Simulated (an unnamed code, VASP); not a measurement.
## SnOF: VASP beside the unnamed code

One calculation is typed for both programs; each brings its own data sets. How far apart do they land? The two relaxations start from unlike cells of this crystal (the structure described is the unnamed code's start), so only their ends are compared.

Method: plane waves, with VASP 6.6.1 beside it; PBE, in the unnamed code.

The structure was built from a prototype and need not be the compound's stable phase.

### 1. Starting point

It takes space group Pmmn (No. 59, orthorhombic). Conventional cell: a = 2.768 Å, b = 3.104 Å, c = 6.576 Å, α = 90.00°, β = 90.00°, γ = 90.00°. Nearest to Sn lie 4 O at 1.60 to 1.85 Å and 2 F at 1.90 Å. F has 2 Sn at 1.90 Å nearest. Nearest to O lie 4 Sn at 1.60 to 1.85 Å. As first built, before any earlier steps moved the atoms or strained the cell (in the runner's words): all Cl replaced by F and Ti replaced by Sn in the Pmmn structure of TiClO. Farther neighbours and most contacts between anions are not listed.

Coordinates:

```
Sn F O
1.0
     2.76789    0.00000    0.00000
     0.00000    3.10364    0.00000
     0.00000    0.00000    6.57579
Sn F O
2 2 2
Direct
  0.50000 0.00000 0.87800
  0.00000 0.50000 0.12200
  0.00000 0.00000 0.68000
  0.50000 0.50000 0.32000
  0.00000 0.00000 0.06500
  0.50000 0.50000 0.93500
```

### 2. VASP: relaxation of cell and atoms, PBE

The relaxed volume is the usual yardstick between codes: in a stiff, nearly cubic crystal its relative difference is about their pressure difference at one cell divided by the bulk modulus.

Lines of VASP's logs that name or quote its potential files are left out.

INCAR

```
SYSTEM = SnOF
PREC = Accurate
ENCUT = 600
EDIFF = 1E-07
NELM = 120
ISMEAR = -1
SIGMA = 0.05
LREAL = .FALSE.
ALGO = Normal
GGA = PE
NBANDS = 33
LORBIT = 11
LWAVE = .FALSE.
LCHARG = .FALSE.
ISIF = 3
IBRION = 2
NSW = 80
EDIFFG = -0.005
LASPH = .TRUE.
GGA_COMPAT = .FALSE.
NELMIN = 4
KPAR = 2
```

POSCAR

```
SnOF
1.0
    3.5531502439      0.0000000000      0.0000000000
    0.0000000000      3.9212220468      0.0000000000
    0.0000000000      0.0000000000      6.2712723304
Sn F O
2 2 2
Direct
    0.5000000000      0.0000000000      0.8058846632
    0.0000000000      0.5000000000      0.1941153368
    0.0000000000      0.0000000000      0.5942607079
    0.5000000000      0.5000000000      0.4057392921
    0.0000000000      0.0000000000      0.0492341776
    0.5000000000      0.5000000000      0.9507658225
```

KPOINTS

```
Automatic mesh
0
Gamma
8 7 4
0 0 0
```

PAW data sets: Sn_d, F and O (PBE family, release 64).

Command:

```bash
> mpirun -np 2 vasp_std
```

Numbers of over 12 decimals in the logs are rounded to 6 here.

The log of the run:

```text
[banner, memory and clock lines left out]
running    2 mpi-ranks, on    1 nodes
 distrk:  each k-point on    1 cores,    2 groups
 distr:  one band on    1 cores,    1 groups

 POSCAR found type information on POSCAR SnF O
 POSCAR found :  3 types and       6 ions
 LDA part: xc-table for (Slater+PW92), standard interpolation
 POSCAR, INCAR and KPOINTS ok, starting setup
 FFT: planning ... GRIDC
 FFT: planning ... GRID_SOFT
 FFT: planning ... GRID
 WAVECAR not read
 entering main loop
       N       E                     dE             d eps       ncg     rms          rms(c)
DAV:   1     0.705001374455E+03    0.70500E+03   -0.29468E+04  4202   0.264E+03
DAV:   2     0.800137767986E+02   -0.62499E+03   -0.60413E+03  4272   0.687E+02
DAV:   3    -0.296167736757E+02   -0.10963E+03   -0.10786E+03  4431   0.234E+02
DAV:   4    -0.354082611727E+02   -0.57915E+01   -0.57287E+01  4680   0.581E+01
DAV:   5    -0.355678120799E+02   -0.15955E+00   -0.15919E+00  4798   0.102E+01    0.130E+01
DAV:   6    -0.309499028875E+02    0.46179E+01   -0.20261E+01  6208   0.496E+01    0.484E+00
DAV:   7    -0.309641142104E+02   -0.14211E-01   -0.17782E+00  4651   0.820E+00    0.263E+00
DAV:   8    -0.309487869925E+02    0.15327E-01   -0.23628E-01  5493   0.364E+00    0.697E-01
DAV:   9    -0.309445518072E+02    0.42352E-02   -0.47799E-02  6819   0.221E+00    0.207E-01
DAV:  10    -0.309449512310E+02   -0.39942E-03   -0.61692E-03  5880   0.687E-01    0.908E-02
DAV:  11    -0.309456758795E+02   -0.72465E-03   -0.12128E-03  5326   0.253E-01    0.461E-02
DAV:  12    -0.309457118074E+02   -0.35928E-04   -0.14482E-04  5789   0.113E-01    0.622E-03
DAV:  13    -0.309457172626E+02   -0.54552E-05   -0.24555E-05  4628   0.338E-02    0.568E-03
DAV:  14    -0.309457173597E+02   -0.97089E-07   -0.23765E-06  5240   0.122E-02    0.190E-03
DAV:  15    -0.309457174999E+02   -0.14015E-06   -0.67573E-07  4953   0.832E-03    0.101E-03
DAV:  16    -0.309457174712E+02    0.28632E-07   -0.12875E-07  3219   0.303E-03
   1 F= -.30945717E+02 E0= -.30935980E+02  d E =-.309457E+02
[... from here on, the cycles between the ionic steps are left out ...]
   2 F= -.31038547E+02 E0= -.31027467E+02  d E =-.928298E-01
   3 F= -.31044283E+02 E0= -.31033490E+02  d E =-.985655E-01
  17 F= -.31101698E+02 E0= -.31091011E+02  d E =-.229386E-03
  18 F= -.31101777E+02 E0= -.31091157E+02  d E =-.308713E-03
  19 F= -.31101889E+02 E0= -.31091278E+02  d E =-.111835E-03
  20 F= -.31102032E+02 E0= -.31091437E+02  d E =-.254206E-03
  21 F= -.31102035E+02 E0= -.31091473E+02  d E =-.257632E-03
  22 F= -.31102080E+02 E0= -.31091503E+02  d E =-.302811E-03
  23 F= -.31102115E+02 E0= -.31091551E+02  d E =-.344799E-04
  24 F= -.31102162E+02 E0= -.31091640E+02  d E =-.816941E-04
 curvature:  -6.41 expect dE=-0.371E-03 dE for cont linesearch -0.958E-07
 trial: gam= 0.94944 g(F)=  0.138E-04 g(S)=  0.441E-04 ort = 0.186E-05 (trialstep = 0.935E+00)
 search vector abs. value=  0.270E-03
 bond charge predicted
       N       E                     dE             d eps       ncg     rms          rms(c)
DAV:   1    -0.311020286697E+02    0.13311E-03   -0.80430E-02  3963   0.174E+00    0.579E-02
DAV:   2    -0.311022092303E+02   -0.18056E-03   -0.22269E-03  4304   0.323E-01    0.281E-02
DAV:   3    -0.311022008049E+02    0.84254E-05   -0.40982E-05  5079   0.555E-02    0.170E-02
DAV:   4    -0.311021954402E+02    0.53647E-05   -0.10109E-05  5527   0.386E-02    0.438E-03
DAV:   5    -0.311021955950E+02   -0.15486E-06   -0.40232E-06  4932   0.167E-02    0.181E-03
DAV:   6    -0.311021957055E+02   -0.11048E-06   -0.48419E-07  3931   0.559E-03    0.124E-03
DAV:   7    -0.311021957441E+02   -0.38617E-07   -0.43037E-08  2212   0.237E-03
  25 F= -.31102196E+02 E0= -.31091719E+02  d E =-.339286E-04
 trial-energy change:   -0.000034  1 .order   -0.000033   -0.000056   -0.000010
 step:   1.1187(harm=  1.1455)  dis= 0.00271  next Energy=   -31.102197 (dE=-0.349E-04)
 reached required accuracy - stopping structural energy minimisation
```

From OUTCAR (step 2):

```text
ion  position               nearest neighbor table
   1  0.500  0.000  0.806-   6 2.16   6 2.16   3 2.22   3 2.22   5 2.34   5 2.34   2 3.60   2 3.60
                             2 3.60   2 3.60
   2  0.000  0.500  0.194-   5 2.16   5 2.16   4 2.22   4 2.22   6 2.34   6 2.34   1 3.60   1 3.60
                             1 3.60   1 3.60
   3  0.000  0.000  0.594-   1 2.22   1 2.22
   4  0.500  0.500  0.406-   2 2.22   2 2.22
   5  0.000  0.000  0.049-   2 2.16   2 2.16   1 2.34   1 2.34
   6  0.500  0.500  0.951-   1 2.16   1 2.16   2 2.34   2 2.34

  LATTYP: Found a simple orthorhombic cell.
 ALAT       =     3.5531502439
 B/A-ratio  =     1.1035902728
 C/A-ratio  =     1.7649893475

 Subroutine GETGRP returns: Found  8 space group operations
 (whereof  4 operations were pure point group operations)

The static configuration has the point symmetry C_2v.
 The point group associated with its full space group is D_2h.

 Found     60 irreducible k-points:

   k-points           NKPTS =     60   k-points in BZ     NKDIM =     60   number of bands    NBANDS=     33

   dimension x,y,z NGX =    28 NGY =   32 NGZ =   50
   dimension x,y,z NGXF=    56 NGYF=   64 NGZF=  100

   ENCUT  =  600.0 eV  44.10 Ry    6.64 a.u.   7.10  7.83 12.53*2*pi/ulx,y,z

   NELECT =      54.0000    total number of electrons

 k-points in reciprocal lattice and weights: Automatic mesh
   0.00000000  0.00000000  0.00000000       0.004
   0.12500000  0.00000000  0.00000000       0.009
   0.25000000  0.00000000  0.00000000       0.009
   0.37500000  0.00000000  0.00000000       0.009
   0.50000000  0.00000000  0.00000000       0.004
   0.00000000  0.14285714  0.00000000       0.009
   0.12500000  0.14285714  0.00000000       0.018
   0.25000000  0.14285714  0.00000000       0.018
   0.37500000  0.14285714  0.00000000       0.018
[...]
0.37500000  0.42857143  0.50000000       0.018
   0.50000000  0.42857143  0.50000000       0.009

 average (electrostatic) potential at core
       1-102.2062       2-102.2062       3 -74.9713       4 -74.9713       5 -70.7181
       6 -70.7181

 E-fermi :   5.3540

 k-point     1 :       0.0000    0.0000    0.0000
  band No.  band energies     occupation
    ...
     24       1.4490      2.00000
     25       1.5688      2.00000
     26       1.9800      2.00000
     27       2.3980      2.00000
     28       5.1808      1.93926
     29       8.2432      0.00000
     30       8.7030      0.00000
     31      10.8549      0.00000
     32      11.5002      0.00000
     33      12.4522      0.00000

 k-point     2 :       0.1250    0.0000    0.0000
  band No.  band energies     occupation
    ...
     24       1.3359      2.00000
     25       1.5510      2.00000
     26       1.7604      2.00000
     27       2.9789      2.00000
     28       5.3459      1.08058
     29       8.4667      0.00000
     30       9.0381      0.00000
     31      10.9269      0.00000
     32      10.9564      0.00000
     33      12.4279      0.00000

 k-point     3 :       0.2500    0.0000    0.0000
  band No.  band energies     occupation
    ...
     23       0.9736      2.00000
     24       1.0162      2.00000
     25       1.3884      2.00000
     26       1.8344      2.00000
     27       3.9982      2.00000
     28       5.6497      0.00539
     29       8.8008      0.00000
     30       9.8380      0.00000
     31      10.5336      0.00000
     32      11.1410      0.00000
    ...

  Total        0.0057075     -0.0056821     -0.0127274      0.0000000      0.0000000      0.0000000
  in kB        0.0985194     -0.0980820     -0.2196945      0.0000000      0.0000000      0.0000000
  external PRESSURE =      -0.0730857 kB  Pullay stress =       0.0000000 kB

  energy-cutoff  :      600.00
  volume of cell :       92.82
      direct lattice vectors                 reciprocal lattice vectors
     3.683386514  0.000000000  0.000000000     0.271489293  0.000000000  0.000000000
     0.000000000  4.111449143  0.000000000     0.000000000  0.243223244  0.000000000
     0.000000000  0.000000000  6.129010359     0.000000000  0.000000000  0.163158478

 POSITION                                       TOTAL-FORCE (eV/Angst)
 -----------------------------------------------------------------------------------
      1.84169      0.00000      4.98380         0.000000      0.000000      0.001383
      0.00000      2.05572      1.14521         0.000000      0.000000     -0.001383
      0.00000      0.00000      3.71493         0.000000      0.000000      0.001828
      1.84169      2.05572      2.41408         0.000000      0.000000     -0.001828
      0.00000      0.00000      0.33134         0.000000      0.000000     -0.000834
      1.84169      2.05572      5.79767         0.000000      0.000000      0.000834
 -----------------------------------------------------------------------------------
    total drift:                                0.000000      0.000000     -0.000001

  FREE ENERGIE OF THE ION-ELECTRON SYSTEM (eV)
  ---------------------------------------------------
  free  energy   TOTEN  =       -31.1021957441 eV

  energy  without entropy=      -31.0812417024  energy(sigma->0) =      -31.09171872

 reached required accuracy - stopping structural energy minimisation

 total charge
# of ion       s       p       d       tot
------------------------------------------
    1        1.170   0.687  10.115  11.972
    2        1.170   0.687  10.115  11.972
    3        1.751   4.295   0.000   6.046
    4        1.751   4.295   0.000   6.046
    5        1.585   3.378   0.000   4.964
    6        1.585   3.378   0.000   4.964
--------------------------------------------------
tot          9.013  16.722  20.229  45.964

[... 3 further parts left out ...]
```

CONTCAR:

```
SnOF
   1.00000000000000
     3.6833865137274997    0.0000000000000000    0.0000000000000000
     0.0000000000000000    4.1114491429988078    0.0000000000000000
     0.0000000000000000    0.0000000000000000    6.1290103586038756
  Sn              F               O
     2     2     2
Direct
     0.5000000000000000    0.0000000000000000    0.8131488194768941
     0.0000000000000000    0.5000000000000000    0.1868511805231059
     0.0000000000000000    0.0000000000000000    0.6061225525233774
     0.5000000000000000    0.5000000000000000    0.3938774474766226
     0.0000000000000000    0.0000000000000000    0.0540603195193487
     0.5000000000000000    0.5000000000000000    0.9459396805806529
```

[end of part 1 of 2]

[Lines on the potential files, build, host, timing and source positions are cut from VASP's logs without a mark.]

[Logs are printed without paths, hosts, clocks, repeated set-up lines and the standing remarks that a program may print on its own settings, such as how far it seeks lower states.]

[Hosts, paths, dates, database ids (printed as entryN), source tags and the programs' standing remarks are cut or masked in the printed files.]

[VASP runs that did not converge can be left out without a line of their own.]
